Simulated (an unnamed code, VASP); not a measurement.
# TaN: VASP beside the unnamed code

Wanted: the spread between two codes on one cell, functional and k mesh. The cell is taken from a series of runs on this material, whose earlier steps may have relaxed, scaled, displaced or heated it; both programs get it as it stands.

Main program and level: unnamed code; plane waves, with VASP 6.6.1 beside it; PBEsol.

## Step 1: The structure

It takes space group R-3m (No. 166, trigonal). Conventional cell: a = 3.063 Å, b = 3.063 Å, c = 7.696 Å, α = 90.00°, β = 90.00°, γ = 120.00°. Nearest to N lie 6 Ta at 2.18 Å. Nearest to Ta lie 6 N at 2.18 Å. Farther neighbours and most contacts between anions are not listed.

Structure file:

```cif
data_structure
_symmetry_space_group_name_H-M 'R-3m:H'
_symmetry_Int_Tables_number 166
_cell_length_a 3.0625
_cell_length_b 3.0625
_cell_length_c 7.6960
_cell_angle_alpha 90.000
_cell_angle_beta 90.000
_cell_angle_gamma 120.000
_cell_volume 62.51
loop_
_atom_site_label
_atom_site_type_symbol
_atom_site_symmetry_multiplicity
_atom_site_Wyckoff_symbol
_atom_site_fract_x
_atom_site_fract_y
_atom_site_fract_z
_atom_site_occupancy
N1 N 3 a 0.00000 0.00000 0.00000 1
Ta1 Ta 3 b 0.66667 0.33333 0.83333 1
```

## Step 2: VASP: zone-centre phonons, PBEsol

Second derivatives magnify differences that forces hide, and they need a tight electronic threshold.

Lines of VASP's logs that name or quote its potential files are left out.

Contents of INCAR:

```
SYSTEM = TaN
PREC = Accurate
ENCUT = 600
EDIFF = 1E-08
NELM = 120
ISMEAR = 1
SIGMA = 0.2
LREAL = .FALSE.
ALGO = Normal
GGA = PS
NBANDS = 14
LASPH = .TRUE.
LORBIT = 11
LWAVE = .FALSE.
LCHARG = .FALSE.
ISIF = 2
IBRION = 8
GGA_COMPAT = .FALSE.
KPAR = 2
```

Contents of POSCAR:

```
TaN
1.0
    0.0374129459      2.2029327332      2.2029327332
    2.2029327332      0.0374129459      2.2029327332
    2.2029327332      2.2029327332      0.0374129459
N Ta
1 1
Direct
    0.0000000000      0.0000000000      0.0000000000
    0.5000000000      0.5000000000      0.5000000000
```

Contents of KPOINTS:

```
Automatic mesh
0
Gamma
16 16 16
0 0 0
```

Potentials, in the order of the species: N and Ta_pv (PBE family, release 64).

On the command line:

```console
$ mpirun -np 2 vasp_std
```

Numbers of over 12 decimals in the logs are rounded to 6 here.

The log of the run:

```text
[banner, memory and clock lines left out]
running    2 mpi-ranks, on    1 nodes
 distrk:  each k-point on    1 cores,    2 groups
 distr:  one band on    1 cores,    1 groups

 POSCAR found type information on POSCAR N Ta
 POSCAR found :  2 types and       2 ions
|                                                                             |
|               ----> ADVICE to this user running VASP <----                  |
|                                                                             |
|     You enforced a specific xc type in the INCAR file but a different       |
|     [... a line on the potential file left out ...]
|     I HOPE YOU KNOW WHAT YOU ARE DOING!                                     |
|                                                                             |

 LDA part: xc-table for (Slater+PW92), standard interpolation
 POSCAR, INCAR and KPOINTS ok, starting setup
 FFT: planning ... GRIDC
 FFT: planning ... GRID_SOFT
 FFT: planning ... GRID
 WAVECAR not read
 entering main loop
       N       E                     dE             d eps       ncg     rms          rms(c)
DAV:   1     0.974561827975E+02    0.97456E+02   -0.97522E+03 11676   0.135E+03
DAV:   2    -0.226234103383E+02   -0.12008E+03   -0.11319E+03 14208   0.344E+02
DAV:   3    -0.259822141539E+02   -0.33588E+01   -0.33185E+01 13674   0.545E+01
DAV:   4    -0.260003581234E+02   -0.18144E-01   -0.18132E-01 13538   0.410E+00
DAV:   5    -0.260004763115E+02   -0.11819E-03   -0.11819E-03 13576   0.305E-01    0.253E+01
DAV:   6    -0.233277130282E+02    0.26728E+01   -0.56841E+00 13934   0.278E+01    0.106E+01
DAV:   7    -0.232463195721E+02    0.81393E-01   -0.38300E-01 14574   0.600E+00    0.726E+00
DAV:   8    -0.232125170801E+02    0.33802E-01   -0.13392E-01 14202   0.339E+00    0.156E+00
DAV:   9    -0.232079118883E+02    0.46052E-02   -0.13505E-02 13038   0.103E+00    0.366E-01
DAV:  10    -0.232077775251E+02    0.13436E-03   -0.54075E-04 15792   0.290E-01    0.128E-01
DAV:  11    -0.232077383696E+02    0.39156E-04   -0.70257E-05 13442   0.890E-02    0.195E-02
DAV:  12    -0.232077382576E+02    0.11195E-06   -0.39117E-06 15288   0.208E-02    0.173E-03
DAV:  13    -0.232077381247E+02    0.13293E-06   -0.14413E-07 12918   0.329E-03    0.774E-04
DAV:  14    -0.232077381152E+02    0.94676E-08   -0.45434E-09 10056   0.894E-04
   1 F= -.23207738E+02 E0= -.23207450E+02  d E =-.863450E-03
 Linear response reoptimize wavefunctions to high precision
DAV:   1    -0.232077381086E+02    0.66445E-08   -0.79120E-10  9312   0.420E-04
DAV:   2    -0.232077381086E+02    0.90949E-12   -0.62893E-11  7374   0.792E-05
 Linear response DOF=           2
 Linear response progress:
  Degree of freedom:   1/  2
       N       E                     dE             d eps       ncg     rms          rms(c)
RMM:   1    -0.235246772938E+00   -0.23525E+00    0.15419E-01 68430   0.298E+00
RMM:   2    -0.231216442761E+00    0.40303E-02   -0.40874E-03 52256   0.521E-01    0.149E-01
RMM:   3    -0.232099395839E+00   -0.88295E-03   -0.86080E-04 47556   0.182E-01    0.759E-02
RMM:   4    -0.233428168779E+00   -0.13288E-02   -0.42880E-04 48459   0.127E-01    0.225E-02
RMM:   5    -0.233526929202E+00   -0.98760E-04   -0.20555E-05 55282   0.355E-02    0.262E-03
RMM:   6    -0.233527408544E+00   -0.47934E-06   -0.20044E-06 55439   0.761E-03    0.995E-04
RMM:   7    -0.233517528043E+00    0.98805E-05   -0.20158E-07 55731   0.222E-03    0.399E-04
RMM:   8    -0.233519101904E+00   -0.15739E-05   -0.26771E-08 59229   0.789E-04    0.117E-04
RMM:   9    -0.233518044931E+00    0.10570E-05   -0.60981E-09 58267   0.279E-04    0.301E-05
RMM:  10    -0.233517803499E+00    0.24143E-06   -0.13663E-08 63227   0.914E-05    0.163E-05
RMM:  11    -0.233517817854E+00   -0.14355E-07   -0.48250E-09 59792   0.279E-05    0.760E-06
RMM:  12    -0.233517850171E+00   -0.32317E-07   -0.21477E-09 59349   0.123E-05    0.220E-06
RMM:  13    -0.233517851155E+00   -0.98325E-09   -0.75233E-09 47226   0.672E-06    0.794E-07
 first order change of Fermi-energy  -0.47424E-04
 force on displaced ion       1 direction 1 :  -8.305  -0.254  -0.254
 Linear response progress:
  Degree of freedom:   2/  2
       N       E                     dE             d eps       ncg     rms          rms(c)
RMM:   1    -0.136147001170E+00   -0.13615E+00    0.11485E+01 32044   0.245E+01
RMM:   2    -0.164920901685E+00   -0.28774E-01   -0.26591E-02 48712   0.149E+00    0.111E-01
RMM:   3    -0.164186634441E+00    0.73427E-03   -0.20158E-03 57275   0.291E-01    0.510E-02
RMM:   4    -0.163685928878E+00    0.50071E-03   -0.17979E-04 61947   0.922E-02    0.187E-02
RMM:   5    -0.163482114209E+00    0.20381E-03   -0.16916E-05 62096   0.251E-02    0.481E-03
RMM:   6    -0.163468026314E+00    0.14088E-04   -0.25898E-06 59735   0.867E-03    0.845E-04
RMM:   7    -0.163464970931E+00    0.30554E-05   -0.13732E-06 62931   0.249E-03    0.339E-04
RMM:   8    -0.163466677087E+00   -0.17062E-05   -0.11049E-06 66072   0.873E-04    0.817E-05
RMM:   9    -0.163467443818E+00   -0.76673E-06   -0.80427E-07 64309   0.327E-04    0.438E-05
RMM:  10    -0.163467994282E+00   -0.55046E-06   -0.42470E-07 58546   0.204E-04    0.790E-06
RMM:  11    -0.163468006242E+00   -0.11960E-07   -0.29571E-07 68381   0.912E-05    0.681E-06
RMM:  12    -0.163468022588E+00   -0.16345E-07   -0.17787E-07 62872   0.461E-05    0.779E-07
RMM:  13    -0.163468026828E+00   -0.42405E-08   -0.12645E-07 58927   0.256E-05    0.772E-07
RMM:  14    -0.163468024890E+00    0.19384E-08   -0.78442E-08 40357   0.156E-05    0.106E-06
 first order change of Fermi-energy   0.28301E-03
 force on displaced ion       2 direction 1 :  -8.308  -0.251  -0.251
 Linear response finished
```

Parts of OUTCAR (step 2):

```text
ion  position               nearest neighbor table
   1  0.000  0.000  0.000-   2 2.18   2 2.18   2 2.18   2 2.18   2 2.18   2 2.18
   2  0.500  0.500  0.500-   1 2.18   1 2.18   1 2.18   1 2.18   1 2.18   1 2.18

  LATTYP: Found a trigonal (rhomboedric) cell.
 ALAT       =     3.1156419856
 COS(alpha) =     0.5169086987

 Subroutine GETGRP returns: Found 12 space group operations
 (whereof 12 operations were pure point group operations)

The static configuration has the point symmetry D_3d.

 Found    417 irreducible k-points:

   k-points           NKPTS =    417   k-points in BZ     NKDIM =    417   number of bands    NBANDS=     14

   dimension x,y,z NGX =    28 NGY =   28 NGZ =   28
   dimension x,y,z NGXF=    56 NGYF=   56 NGZF=   56

   ENCUT  =  600.0 eV  44.10 Ry    6.64 a.u.   6.22  6.22  6.22*2*pi/ulx,y,z

   NELECT =      16.0000    total number of electrons

 k-points in reciprocal lattice and weights: Automatic mesh
   0.00000000  0.00000000  0.00000000       0.000
   0.06250000  0.00000000 -0.00000000       0.001
   0.12500000  0.00000000 -0.00000000       0.001
   0.18750000  0.00000000  0.00000000       0.001
   0.25000000  0.00000000 -0.00000000       0.001
   0.31250000  0.00000000 -0.00000000       0.001
   0.37500000  0.00000000  0.00000000       0.001
   0.43750000  0.00000000  0.00000000       0.001
   0.50000000  0.00000000 -0.00000000       0.001
[...]
-0.43750000  0.50000000  0.43750000       0.001
   0.50000000  0.50000000  0.50000000       0.000

 average (electrostatic) potential at core
       1 -61.1445       2 -34.3304

  Total        0.3663277      0.3663277      0.3663277     -0.1067249     -0.1067249     -0.1067249
  in kB       28.1677725     28.1677725     28.1677725     -8.2063234     -8.2063234     -8.2063234
  external PRESSURE =      28.1677725 kB  Pullay stress =       0.0000000 kB

  energy-cutoff  :      600.00
  volume of cell :       20.84
      direct lattice vectors                 reciprocal lattice vectors
     0.037412946  2.202932733  2.202932733    -0.232835582  0.228947314  0.228947314
     2.202932733  0.037412946  2.202932733     0.228947314 -0.232835582  0.228947314
     2.202932733  2.202932733  0.037412946     0.228947314  0.228947314 -0.232835582

 POSITION                                       TOTAL-FORCE (eV/Angst)
 -----------------------------------------------------------------------------------
      0.00000      0.00000      0.00000         0.000000     -0.000000     -0.000000
      2.22164      2.22164      2.22164        -0.000000      0.000000      0.000000
 -----------------------------------------------------------------------------------
    total drift:                                0.000000      0.000000      0.000000

 Eigenvectors and eigenvalues of the dynamical matrix
 ----------------------------------------------------

   1 f  =   12.873546 THz    80.886874 2PiTHz  429.415267 cm-1    53.240684 meV
             X         Y         Z           dx          dy          dz
      0.000000  0.000000  0.000000    -0.556235   -0.556235   -0.556235
      2.221639  2.221639  2.221639     0.154713    0.154713    0.154713

   2 f  =   12.305593 THz    77.318324 2PiTHz  410.470416 cm-1    50.891823 meV
             X         Y         Z           dx          dy          dz
      0.000000  0.000000  0.000000    -0.075012    0.715628   -0.640616
      2.221639  2.221639  2.221639     0.020872   -0.199125    0.178253

   3 f  =   12.305593 THz    77.318324 2PiTHz  410.470416 cm-1    50.891823 meV
             X         Y         Z           dx          dy          dz
      0.000000  0.000000  0.000000     0.783028   -0.326552   -0.456476
      2.221639  2.221639  2.221639    -0.217879    0.090864    0.127015

   4 f/i=    0.000267 THz     0.001678 2PiTHz    0.008909 cm-1     0.001105 meV
             X         Y         Z           dx          dy          dz
      0.000000  0.000000  0.000000     0.154713    0.154713    0.154713
      2.221639  2.221639  2.221639     0.556235    0.556235    0.556235

   5 f/i=    0.000988 THz     0.006208 2PiTHz    0.032958 cm-1     0.004086 meV
             X         Y         Z           dx          dy          dz
      0.000000  0.000000  0.000000    -0.035644   -0.169200    0.204844
      2.221639  2.221639  2.221639    -0.128100   -0.608083    0.736183

   6 f/i=    0.000988 THz     0.006208 2PiTHz    0.032958 cm-1     0.004086 meV
             X         Y         Z           dx          dy          dz
      0.000000  0.000000  0.000000    -0.215955    0.138846    0.077109
      2.221639  2.221639  2.221639    -0.776112    0.498994    0.277119

 ELASTIC MODULI CONTR FROM IONIC RELAXATION (kBar)
 Direction    XX          YY          ZZ          XY          YZ          ZX
 --------------------------------------------------------------------------------
 XX           0.0000      0.0000      0.0000      0.0000      0.0000      0.0000
 YY           0.0000      0.0000      0.0000      0.0000      0.0000      0.0000
 ZZ           0.0000      0.0000      0.0000      0.0000      0.0000      0.0000
 XY           0.0000      0.0000      0.0000      0.0000      0.0000      0.0000
 YZ           0.0000      0.0000      0.0000      0.0000      0.0000      0.0000
 ZX           0.0000      0.0000      0.0000      0.0000      0.0000      0.0000
 --------------------------------------------------------------------------------
```

## Step 3: unnamed code: zone-centre phonons, PBEsol

The unnamed code runs on its PAW soft_1 files.

The same cell, functional, mesh and smearing now go to the unnamed code, which takes its cutoff from its data sets.

Contents of input.yaml:

```yaml
crystal:
  lattice:
    - [0.0374129459, 2.2029327332, 2.2029327332]
    - [2.2029327332, 0.0374129459, 2.2029327332]
    - [2.2029327332, 2.2029327332, 0.0374129459]
  atoms:
    - { symbol: "N", position: [0.0, 0.0, 0.0] }
    - { symbol: Ta, position: [0.5, 0.5, 0.5] }
kpoints:
  mp_grid: { grid: [16, 16, 16] }
hamiltonian:
  xc: pbesol
  pseudopotentials: { kind: paw, paw: { folder: soft_1 }, xc_functional: pbe }
scf:
  occupations: { method: methfessel_paxton, width: 0.2 }
output:
  eigenvalues: true
phonons:
  method: dfpt
```

On the command line:

```console
$ dft run input.yaml --threads 4 --pin off --max-ram 10240MiB --backend cpu --events-out ev --progress --plain --runs-dir out
```

The log of the run:

```text
Engine: dft, x86_64-unknown-linux-gnu
Pseudopotentials: kind: paw
Pseudopotential: N, paw, valence charge 5, recommended cutoff 420 eV (normal), soft_1/N.paw
Pseudopotential: Ta, paw, valence charge 13, recommended cutoff 420 eV (normal), soft_1/Ta.paw
Functional definition: PBEsol
  exchange = pbesol_x
  correlation = pbesol_c
Crystal: 2 atoms, lattice volume = 20.837 Å³
Basis set: ecut = 420 eV, 411 PW (Γ), exchange–correlation on 48×48×48 points (8 copies of the dense FFT grid, shifted against one another)
Bands: 13, of which v1, the nominal top of the filled ones, is band 9 counted from 1 (8 counted from 0)
Symmetry: 12 space group operations
k-points: 1098 of 4096 (irreducible under 2 space group operations, time reversal used)
Non-local potential: N, projectors of the file, l = 0: 2, l = 1: 2, l = 2: 1
Non-local potential: Ta, projectors of the file, l = 0: 3, l = 1: 2, l = 2: 2, l = 3: 1
PAW form: soft (Blöchl's): semilocal exchange-correlation on the pseudo side does not see the compensation charge
PAW frozen core: N, regenerated for the run's functional, and the local potential with it (the file was generated under x = pbe(κ = 0.804, μ = 0.219515), c = pbe(β = 0.066725))
PAW frozen core: Ta, regenerated for the run's functional, and the local potential with it (the file was generated under x = pbe(κ = 0.804, μ = 0.219515), c = pbe(β = 0.066725))
PAW one-centre angular grid: N, 110 points (default); XC on 64 Gauss nodes
PAW one-centre angular grid: Ta, 590 points (default); XC on 64 Gauss nodes
Initial density: superposition of atomic densities (chi_scale 0.1, normalization cell, long waves kept (reshape's long-wave potential 0.00 eV rms))
Initial wavefunctions: pseudopotential atomic-orbital guess
Functional: x = pbesol(κ = 0.804, μ = 0.123457), c = pbesol(β = 0.046)
SCF iter   1: F=—  HF=-10188.068645 eV  |F-HF|=—  |Δ(HF+E_count)|=         —  Δρ=4.87e-2  dr2=4.85e-1  ethr=3.10e-3  ⟨swp⟩=5.0  Hψ=151829  notcnv=0
automatic band count: the SCF goes on with 17 bands, as 13 were too few: the levels above may hold too much charge
preconditioner: auto → none  [metal: Δε(μ)=0.008 eV  Ē_g=16.052 eV  σ=0.200 eV  W_gap=0.03  n_scr=8 (ndim 8)  ℏωp=25.7 eV  f_vac=0.000  D(μ)=0.84/eV (n_scr^D=8)  sad-step TF]
SCF iter   2: F=—  HF=-10188.040665 eV  |F-HF|=—  |Δ(HF+E_count)|=   2.80e-2  S|Δr|=    0.00e0  Δρ=3.47e-2  dr2=2.83e-1  ethr=2.70e-3  ⟨swp⟩=1.0  Hψ=27450  notcnv=0
SCF iter   3: F=—  HF=-10187.976780 eV  |F-HF|=—  |Δ(HF+E_count)|=   6.39e-2  S|Δr|=    0.00e0  Δρ=3.06e-3  dr2=4.36e-4  ethr=1.57e-3  ⟨swp⟩=2.5  Hψ=24848  notcnv=0
SCF iter   4: F=—  HF=-10187.977101 eV  |F-HF|=—  |Δ(HF+E_count)|=   3.20e-4  S|Δr|=    0.00e0  Δρ=5.91e-4  dr2=8.67e-5  ethr=2.42e-6  ⟨swp⟩=2.6  Hψ=33735  notcnv=0  defer=1382
SCF iter   5: F=—  HF=-10187.977084 eV  |F-HF|=—  |Δ(HF+E_count)|=   1.64e-5  S|Δr|=    0.00e0  Δρ=5.43e-5  dr2=4.89e-7  ethr=4.82e-7  ⟨swp⟩=2.2  Hψ=20165  notcnv=0  defer=1382
SCF iter   6: F=—  HF=-10187.977084 eV  |F-HF|=—  |Δ(HF+E_count)|=   7.24e-7  S|Δr|=    0.00e0  Δρ=1.04e-5  dr2=7.84e-9  ethr=2.72e-9  ⟨swp⟩=2.5  Hψ=25168  notcnv=0  defer=1570
SCF iter   7: F=—  HF=-10187.977084 eV  |F-HF|=—  |Δ(HF+E_count)|=   1.10e-9  S|Δr|=    0.00e0  Δρ=1.28e-6  dr2=8.35e-11  ethr=4.36e-11  ⟨swp⟩=2.3  Hψ=26226  notcnv=0  defer=1570
SCF iter   8: F=-10187.977084 eV  HF=-10187.977084 eV  |F-HF|=3.64e-12  |Δ(HF+E_count)|=  5.64e-11  S|Δr|=    0.00e0  Δρ=7.25e-8  dr2=9.68e-13  ethr=1.00e-12  ⟨swp⟩=9.2  Hψ=83011  notcnv=0
SCF 1 converged in 8 iterations: F = -10187.977084 eV  dr2 = 9.68e-13
  greatest PAW one-centre occupation: 0.999 electrons in one spin orbital (limit 2), on the Ta atom at site 1 (counted from 0), in its partial waves of l = 0
DFPT response loops at Γ: preconditioner auto → Kerker (q_TF=auto, 2.663 Å⁻¹) (partly filled bands, converged f_vac=0.000); β = 1.00, the filter's whole step (`scf.mixing.beta` (0.50) is not read by the response loops under this deck's `scf.mixing.preconditioner`; to damp them name `kerker` or `kerker_dos`, under which they read `scf.mixing.beta`, and type it under 1.00, their step now; both keys bind the ground state too); Broyden in place of MSR1
SCF converged after 8 iterations
Stability not checked: this state was not tested for a lower state beside it, because cold or Methfessel-Paxton smearing, or corrected tetrahedra, fill the levels in a way that the test cannot read (fill_not_monotonic; see scf.lower_state_search)
Free energy (F): -10187.977084 eV
Harris-Foulkes:  -10187.977084 eV  (|F-HF|=3.64e-12)
Internal energy: -10187.976226 eV  (E = F + TS)
E sigma→0 (E₀):  -10187.976869 eV
Entropy (-TS):   -0.000857 eV (-0.429 meV/atom)
Fermi energy:    21.877639 eV
--- Per-component energies (eV) ---
  E_band       = -40.863856
  E_kinetic    = 526.062754
  E_local      = -556.681549  (includes V_loc(G=0)·N_el)
  E_nonlocal   = 26.522803
  E_hartree    = 199.730784
  E_xc         = -379.506869
  E_vxc        = -310.879505  (∫ρ·V_xc dr)
  E_paw        = -8304.761931  (= ΣΔE_a)
  E_vpaw       = -125.350840  (= ΣTr[D̂ρ^β])
  E_aug_tail   = 0.000931  (compensation charges beyond the density's cutoff)
  E_ewald      = -1699.584960
  E_core_change = 0.241812  (= ΣΔE_core)
  E_smearing   = -0.000857  (= −TS)
  E_closure    = 0.000000  (closes the sum)
  Σ components = -10187.977084   (vs F -10187.977084, Δ=0.00e0)
--- Band table (eV; the first three rows and the last of 1098) ---
  k-point 0: bands = [... 5 lower, 17.9245, 18.0780, 18.0780, 19.4332, 19.8507, 19.8507, 21.9528, 21.9528, ... 4 higher]
  k-point 1: bands = [... 5 lower, 17.5261, 17.5993, 17.7330, 19.6157, 20.0022, 20.0523, 22.3618, 22.3652, ... 4 higher]
  k-point 2: bands = [... 5 lower, 16.5019, 16.8286, 17.0138, 20.0093, 20.3604, 20.3759, 23.3545, 23.3558, ... 4 higher]
  k-point 1097: bands = [... 5 lower, 11.3100, 14.3255, 14.3255, 23.7294, 23.7294, 23.8351, 25.8062, 29.5237, ... 4 higher]
--- Phonons (Γ-DFPT): 2 representative perturbations + reference, on 1098 of 4096 k-points (Σ response iterations 6) ---
  k mesh reduced under 2 symmetry operations, with k and −k counted as one. Each operation leaves every solved perturbation unchanged. A smaller set is not used because it would not reduce the number of displacements times k-points to solve
  ASR residual: 4.915e-5 → 0.000e0 eV/Å²; symmetrization residual: 9.978e-7 eV/Å²
  ASR residual per site (eV/Å²): 3.05e-5 4.92e-5
  Γ frequencies (cm⁻¹): 0.00 0.00 0.00 409.89 409.89 428.26
  non-analytic LO–TO correction: not included (Born effective charges unavailable; polar crystals: no LO–TO splitting at Γ)
```

It took 17 s on 4 threads of Intel Xeon Platinum 8488C (Sapphire Rapids), shared host; peak memory 1.3 GiB.

The column dr2 measures how far the density is from self-consistency, as an energy; F and HF (Harris–Foulkes) agree once it is small.

## Step 4: Differences

Known differences besides the potentials themselves: the data sets hold 18 valence electrons in the unnamed code (on its PAW soft_1 files) and 16 in VASP; the cutoff is 420 eV in the unnamed code and 600 eV in VASP; the unnamed code makes its cores anew for this functional, VASP keeps those of its PBE data sets. Total energies have different zeros and are not compared.

Compared:

```tsv
quantity	unnamed code	VASP	difference
optical mode 1 to 2 (cm⁻¹)	409.9	410.5	-0.14 %
optical mode 3 (cm⁻¹)	428.3	429.4	-0.27 %
```

Modes are paired by rising frequency, not by their patterns, so a pair may set unlike modes beside each other; they are those without the splitting of longitudinal modes.

## Step 5: What came out

- r.m.s. difference of the optical zone-centre modes, each program's sorted by frequency (zone-centre phonons, PBEsol): 0.82 cm⁻¹

In words: The r.m.s. difference of the optical zone-centre modes, each program's sorted by frequency is 0.82 cm⁻¹ (zone-centre phonons, PBEsol). The data sets hold unlike numbers of valence electrons (18 in the unnamed code and 16 in VASP), so part of the differences may come from the potentials. Such differences can come from data sets, numerical settings and the points named under the comparisons, not from the functional's error against experiment.

[Lines on the potential files, build, host, timing and source positions are cut from VASP's logs without a mark.]

[Logs are printed without paths, hosts, clocks, repeated set-up lines and the standing remarks that a program may print on its own settings, such as how far it seeks lower states.]

[Hosts, paths, dates, database ids (printed as entryN), source tags and the programs' standing remarks are cut or masked in the printed files.]

[VASP runs that did not converge can be left out without a line of their own.]
